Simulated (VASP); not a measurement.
# HfIr3 (Pm-3m) in VASP: notebook

The runs below take HfIr3 through single point, with r2SCAN.

All numbers are computed with VASP 6.6.1; they aren't measurements. Logs are shortened: lines on timing, memory, paths and dates and some standing lists are left out, and cuts for length are marked.

## Step 1: The cell of the first run

It takes space group Pm-3m (No. 221, cubic). Conventional cell: a = 4.069 Å, b = 4.069 Å, c = 4.069 Å, α = 90.00°, β = 90.00°, γ = 90.00°. Hf (site symmetry m-3m) has 12 Ir at 2.88 Å within 3.8 Å. Within 3.8 Å of Ir (site symmetry 4/mmm) lie 4 Hf at 2.88 Å and 8 Ir at 2.88 Å.

## Step 2: Single point, r2SCAN (16.85 Å³/atom)

File POSCAR:

```
HfIr3
1.0
    4.0694117657      0.0000000000      0.0000000000
    0.0000000000      4.0694117657      0.0000000000
    0.0000000000      0.0000000000      4.0694117657
Hf Ir
1 3
Direct
    0.0000000000      0.0000000000      0.0000000000
    0.0000000000      0.5000000000      0.5000000000
    0.5000000000      0.0000000000      0.5000000000
    0.5000000000      0.5000000000      0.0000000000
```

File INCAR.step1:

```
SYSTEM = HfIr3
PREC = Accurate ; ENCUT = 520
ISMEAR = 0 ; SIGMA = 0.1
LREAL = .FALSE. ; LASPH = .TRUE.
NELM = 80 ; NBANDS = 26
GGA = PE ; ALGO = Normal
EDIFF = 1E-4 ; LWAVE = .TRUE.
LCHARG = .FALSE.
```

File INCAR.step2:

```
SYSTEM = HfIr3
PREC = Accurate ; ENCUT = 520
EDIFF = 1E-7 ; ISMEAR = 0
SIGMA = 0.1 ; LREAL = .FALSE.
LASPH = .TRUE. ; NELM = 80
ALGO = Normal ; ISIF = 2
LWAVE = .FALSE. ; LCHARG = .FALSE.
METAGGA = R2SCAN ; LMIXTAU = .TRUE.
NBANDS = 26 ; ISTART = 1
```

File KPOINTS:

```
regular mesh
0
G
  12 12 12
  0 0 0
```

Potentials or basis: VASP PAW PBE potentials, release 64 (Hf_pv, Ir).

Started as:

```console
$ cat potpaw_PBE.64/Hf_pv/POTCAR potpaw_PBE.64/Ir/POTCAR > POTCAR
$ cp INCAR.step1 INCAR
$ mpirun -np 1 vasp_std > vasp.out
$ cp INCAR.step2 INCAR
$ mpirun -np 1 vasp_std > vasp.out
```

OUTCAR:

```text
SYSTEM = HfIr3
   PREC = Accurate
   ENCUT = 520
   EDIFF = 1E-7
   ISMEAR = 0
   LREAL = .FALSE.
   LASPH = .TRUE.
   NELM = 80
   ISIF = 2
   METAGGA = R2SCAN
   ISTART = 1

 ion  position               nearest neighbor table
   1  0.000  0.000  0.000-   2 2.88   3 2.88   4 2.88   2 2.88   3 2.88   2 2.88   4 2.88   2 2.88
                             3 2.88   4 2.88   3 2.88   4 2.88
   2  0.000  0.500  0.500-   1 2.88   3 2.88   4 2.88   1 2.88   4 2.88   1 2.88   3 2.88   1 2.88
                             3 2.88   4 2.88   4 2.88   3 2.88
   3  0.500  0.000  0.500-   1 2.88   2 2.88   4 2.88   1 2.88   4 2.88   2 2.88   4 2.88   4 2.88
                             1 2.88   2 2.88   1 2.88   2 2.88
   4  0.500  0.500  0.000-   1 2.88   2 2.88   3 2.88   2 2.88   3 2.88   1 2.88   3 2.88   3 2.88
                             1 2.88   2 2.88   2 2.88   1 2.88

  LATTYP: Found a simple cubic cell.
 ALAT       =     4.0694117657

  Lattice vectors:

 A1 = (   4.0694117657,   0.0000000000,   0.0000000000)
 A2 = (   0.0000000000,   4.0694117657,   0.0000000000)
 A3 = (   0.0000000000,   0.0000000000,   4.0694117657)

Analysis of symmetry for initial positions (statically):
=====================================================================
 Subroutine PRICEL returns:
 Original cell was already a primitive cell.

 Routine SETGRP: Setting up the symmetry group for a
 simple cubic supercell.

 Subroutine GETGRP returns: Found 48 space group operations
 (whereof 48 operations were pure point group operations)
 out of a pool of 48 trial point group operations.

The static configuration has the point symmetry O_h .

Analysis of symmetry for dynamics (positions and initial velocities):
=====================================================================
 Subroutine PRICEL returns:
 Original cell was already a primitive cell.

 Routine SETGRP: Setting up the symmetry group for a
 simple cubic supercell.

 Subroutine GETGRP returns: Found 48 space group operations
 (whereof 48 operations were pure point group operations)
 out of a pool of 48 trial point group operations.

The dynamic configuration has the point symmetry O_h .

 Subroutine INISYM returns: Found 48 space group operations
 (whereof 48 operations are pure point group operations),
 and found     1 'primitive' translations

----------------------------------------------------------------------------------------
[... 90 lines left out ...]
   ICHARG =      0    charge: 1-file 2-atom 10-const
   ISPIN  =      1    spin polarized calculation?
   LNONCOLLINEAR =      F non collinear calculations
   LSORBIT =      F    spin-orbit coupling
   LASPH  =      T    aspherical Exc in radial PAW
   ENCUT  =  520.0 eV  38.22 Ry    6.18 a.u.   7.57  7.57  7.57*2*pi/ulx,y,z
   NELM   =     80;   NELMIN=  2; NELMDL=  0     # of ELM steps
   EDIFF  = 0.1E-06   stopping-criterion for ELM
   LREAL  =      F    real-space projection
   EDIFFG = 0.1E-05   stopping-criterion for IOM
   NSW    =      0    number of steps for IOM
   IBRION =     -1    ionic relax: 0-MD 1-quasi-New 2-CG
   NFREE  =      0    steps in history (QN), initial steepest desc. (CG)
   ISIF   =      2    stress and relaxation
   ISYM   =      2    0-nonsym 1-usesym 2-fastsym
   POTIM  = 0.5000    time-step for ionic-motion
   TEBEG  =    0.0;   TEEND  =   0.0 temperature during run
   PSTRESS=    0.0 pullay stress
   NELECT =      37.0000    total number of electrons
   NUPDOWN=      -1.0000    fix difference up-down
   EMIN   =  10.00;   EMAX   =-10.00  energy-range for DOS
   EFERMI =   0.00;   METHOD = LEGACY
   ISMEAR =     0;   SIGMA  =   0.10  broadening in eV -4-tet -1-fermi 0-gaus
   EFERMI_NEDOS =   21; number of points for ismear=-14 and -15
   IALGO  =     38    algorithm
   IMIX   =      4    mixing-type and parameters
     AMIX     =   0.40;   BMIX     =  1.00
     AMIX_MAG =   1.60;   BMIX_MAG =  1.00
  volume/ion in A,a.u.               =      16.85       113.69
  Fermi-wavevector in a.u.,A,eV,Ry     =   1.340532  2.533238 24.450014  1.797025
  Thomas-Fermi vector in A             =   2.468837
   LORBIT       =      0    0 simple, 1 ext, 2 COOP (PROOUT), +10 PAW based schemes
   METAGGA = R2SCAN    functional components
   LHFCALC =     F    Hartree Fock is set to
   AEXX    =    0.0000 exact exchange contribution
   IVDW    =     0    specifies the selected vdW correction
   LEPSILON=     F    determine dielectric tensor
   LRPA    =     F    only Hartree local field effects (RPA)
 non-spin polarized calculation
 Gauss-broadening in eV      SIGMA  =   0.10
  energy-cutoff  :      520.00
  volume of cell :       67.39
 maximum number of plane-waves:      1856
   NGX = 15   NGY = 15   NGZ = 15

 number of electron      36.9999996 magnetization

 Free energy of the ion-electron system (eV)
  ---------------------------------------------------
  ext. energy  EPLUGINS =         0.00000000
  ---------------------------------------------------
  free energy    TOTEN  =      -205.34668907 eV

  energy without entropy =     -205.33130518  energy(sigma->0) =     -205.33899713

 E-fermi :   6.8927     XC(G=0): -14.0167

 val. band max:        6.8888085616   @ k =   0.2500   0.2500   0.1667
 cond. band min:       6.8977086276   @ k =   0.4167   0.0833   0.0833
 fundamental gap:      0.0089000661
 Fermi energy:         6.8926869769

 k-point     1 :       0.0000    0.0000    0.0000
  band No.  band energies     occupation
      1     -24.5304      2.00000
      2     -24.5304      2.00000
      3     -24.5304      2.00000
      4      -2.2152      2.00000
      5       1.1961      2.00000
      6       1.1961      2.00000
[... 685 lines left out ...]
     25      10.8475      0.00000
     26      13.1989      0.00000

 [... further k-points ...]
[... 5 lines left out ...]
  --------------------------------------------------------------------------------------
  -------------------------------------------------------------------------------------
  Total       -9.6675765     -9.6675765     -9.6675765      0.0000000      0.0000000      0.0000000
  in kB     -229.8440634   -229.8440634   -229.8440634      0.0000000      0.0000000      0.0000000
  external PRESSURE =    -229.8440634 kB  Pullay stress =       0.0000000 kB

 VOLUME and BASIS-vectors are now :
 -----------------------------------------------------------------------------
  energy-cutoff  :      520.00
  volume of cell :       67.39
      direct lattice vectors                 reciprocal lattice vectors
     4.069411766  0.000000000  0.000000000     0.245735762  0.000000000  0.000000000
     0.000000000  4.069411766  0.000000000     0.000000000  0.245735762  0.000000000
     0.000000000  0.000000000  4.069411766     0.000000000  0.000000000  0.245735762

 POSITION                                       TOTAL-FORCE (eV/Angst)
 -----------------------------------------------------------------------------------
      0.00000      0.00000      0.00000         0.000000      0.000000      0.000000
      0.00000      2.03471      2.03471         0.000000      0.000000      0.000000
      2.03471      0.00000      2.03471         0.000000      0.000000      0.000000
      2.03471      2.03471      0.00000         0.000000      0.000000      0.000000
 -----------------------------------------------------------------------------------
    total drift:                                0.000000      0.000000     -0.000000

  FREE ENERGIE OF THE ION-ELECTRON SYSTEM (eV)
  ---------------------------------------------------
  free  energy   TOTEN  =      -205.3466890688 eV

  energy  without entropy=     -205.3313051831  energy(sigma->0) =     -205.33899713
```

OUTCAR.step1:

```text
SYSTEM = HfIr3
   PREC = Accurate
   ENCUT = 520
   ISMEAR = 0
   LREAL = .FALSE.
   LASPH = .TRUE.
[... 928 lines left out ...]
      0.00000      2.03471      2.03471         0.000000      0.000000      0.000000
      2.03471      0.00000      2.03471         0.000000      0.000000      0.000000
      2.03471      2.03471      0.00000         0.000000      0.000000      0.000000
 -----------------------------------------------------------------------------------
    total drift:                                0.000000      0.000000     -0.000000

  FREE ENERGIE OF THE ION-ELECTRON SYSTEM (eV)
  ---------------------------------------------------
  free  energy   TOTEN  =       -39.3932104143 eV

  energy  without entropy=      -39.3760396870  energy(sigma->0) =      -39.38462505
```

Run time: 10 min. Hardware: 1 thread of Intel Xeon Platinum 8259CL at 2.50GHz (Skylake/Cascade Lake), shared host; peak memory 0.27 GiB.

What came out:

```
Free energy            : -205.3467 eV
Pressure               : -23.0 GPa
Band gap on the k mesh : zero (an odd number of electrons rules out a gap without spin polarisation)
```

Caveat: the cell stands under tension; the PAW data sets were made with another functional, which shifts forces and pressure a little; spin-orbit coupling is left out, which moves the levels of the heavy elements.

## Step 3: Single point, r2SCAN

This run uses another cell than the first one, of 15.32 Å³/atom.

File POSCAR:

```
HfIr3
1.0
    3.9421584362      0.0000000000      0.0000000000
    0.0000000000      3.9421584362      0.0000000000
    0.0000000000      0.0000000000      3.9421584362
Hf Ir
1 3
Direct
    0.0000000000      0.0000000000      0.0000000000
    0.0000000000      0.5000000000      0.5000000000
    0.5000000000      0.0000000000      0.5000000000
    0.5000000000      0.5000000000      0.0000000000
```

File INCAR.step1:

```
SYSTEM = HfIr3
PREC = Accurate
ENCUT = 520
ISMEAR = 0
SIGMA = 0.1
LREAL = .False.
LASPH = .True.
NELM = 100
NBANDS = 26
GGA = PE
ALGO = Normal
EDIFF = 1E-4
LWAVE = .True.
LCHARG = .False.
```

File INCAR.step2:

```
SYSTEM = HfIr3
PREC = Accurate
ENCUT = 520
EDIFF = 1E-7
ISMEAR = 0
SIGMA = 0.1
LREAL = .False.
LASPH = .True.
NELM = 100
ALGO = Normal
ISIF = 2
LWAVE = .False.
LCHARG = .False.
METAGGA = R2SCAN
LMIXTAU = .True.
NBANDS = 26
ISTART = 1
```

File KPOINTS:

```
regular mesh
0
Gamma
  12 12 12
  0 0 0
```

Potentials or basis: VASP PAW PBE potentials, release 64 (Hf_pv, Ir).

Started as:

```console
$ cat potpaw_PBE.64/Hf_pv/POTCAR potpaw_PBE.64/Ir/POTCAR > POTCAR
$ cp INCAR.step1 INCAR
$ mpirun -np 1 vasp_std > vasp.out
$ cp INCAR.step2 INCAR
$ mpirun -np 1 vasp_std > vasp.out
```

Run time: 8.8 min. Hardware: 1 thread of Intel Xeon 8259CL, shared host; peak memory 0.26 GiB.

It converged, with:

- Free energy: -205.8261 eV
- Pressure: 0.1 GPa
- Band gap on the k mesh: zero (an odd number of electrons rules out a gap without spin polarisation)

Levels at points of the mesh, in eV from the Fermi level:
| k point | band 15 | band 16 | band 17 | band 18 | band 19 | band 20 | band 21 | band 22 | band 23 | band 24 |
| --- | --- | --- | --- | --- | --- | --- | --- | --- | --- | --- |
| (0.00, 0.00, 0.00) | -0.03 | 1.40 | 2.05 | 2.05 | 2.05 | 2.98 | 2.98 | 2.98 | 5.02 | 5.02 |
| (0.50, 0.00, 0.00) | -1.73 | -1.21 | -1.11 | -1.11 | 0.33 | 2.05 | 2.19 | 2.19 | 3.50 | 3.95 |
| (0.50, 0.50, 0.00) | -1.72 | -1.67 | -1.67 | -1.60 | -0.82 | -0.57 | 3.14 | 3.14 | 3.48 | 3.48 |
| (0.50, 0.50, 0.50) | -1.73 | -0.02 | 0.78 | 0.78 | 0.78 | 1.48 | 1.48 | 1.48 | 4.13 | 4.13 |

Caveat: the PAW data sets were made with another functional, which shifts forces and pressure a little; spin-orbit coupling is left out, which moves the levels of the heavy elements.
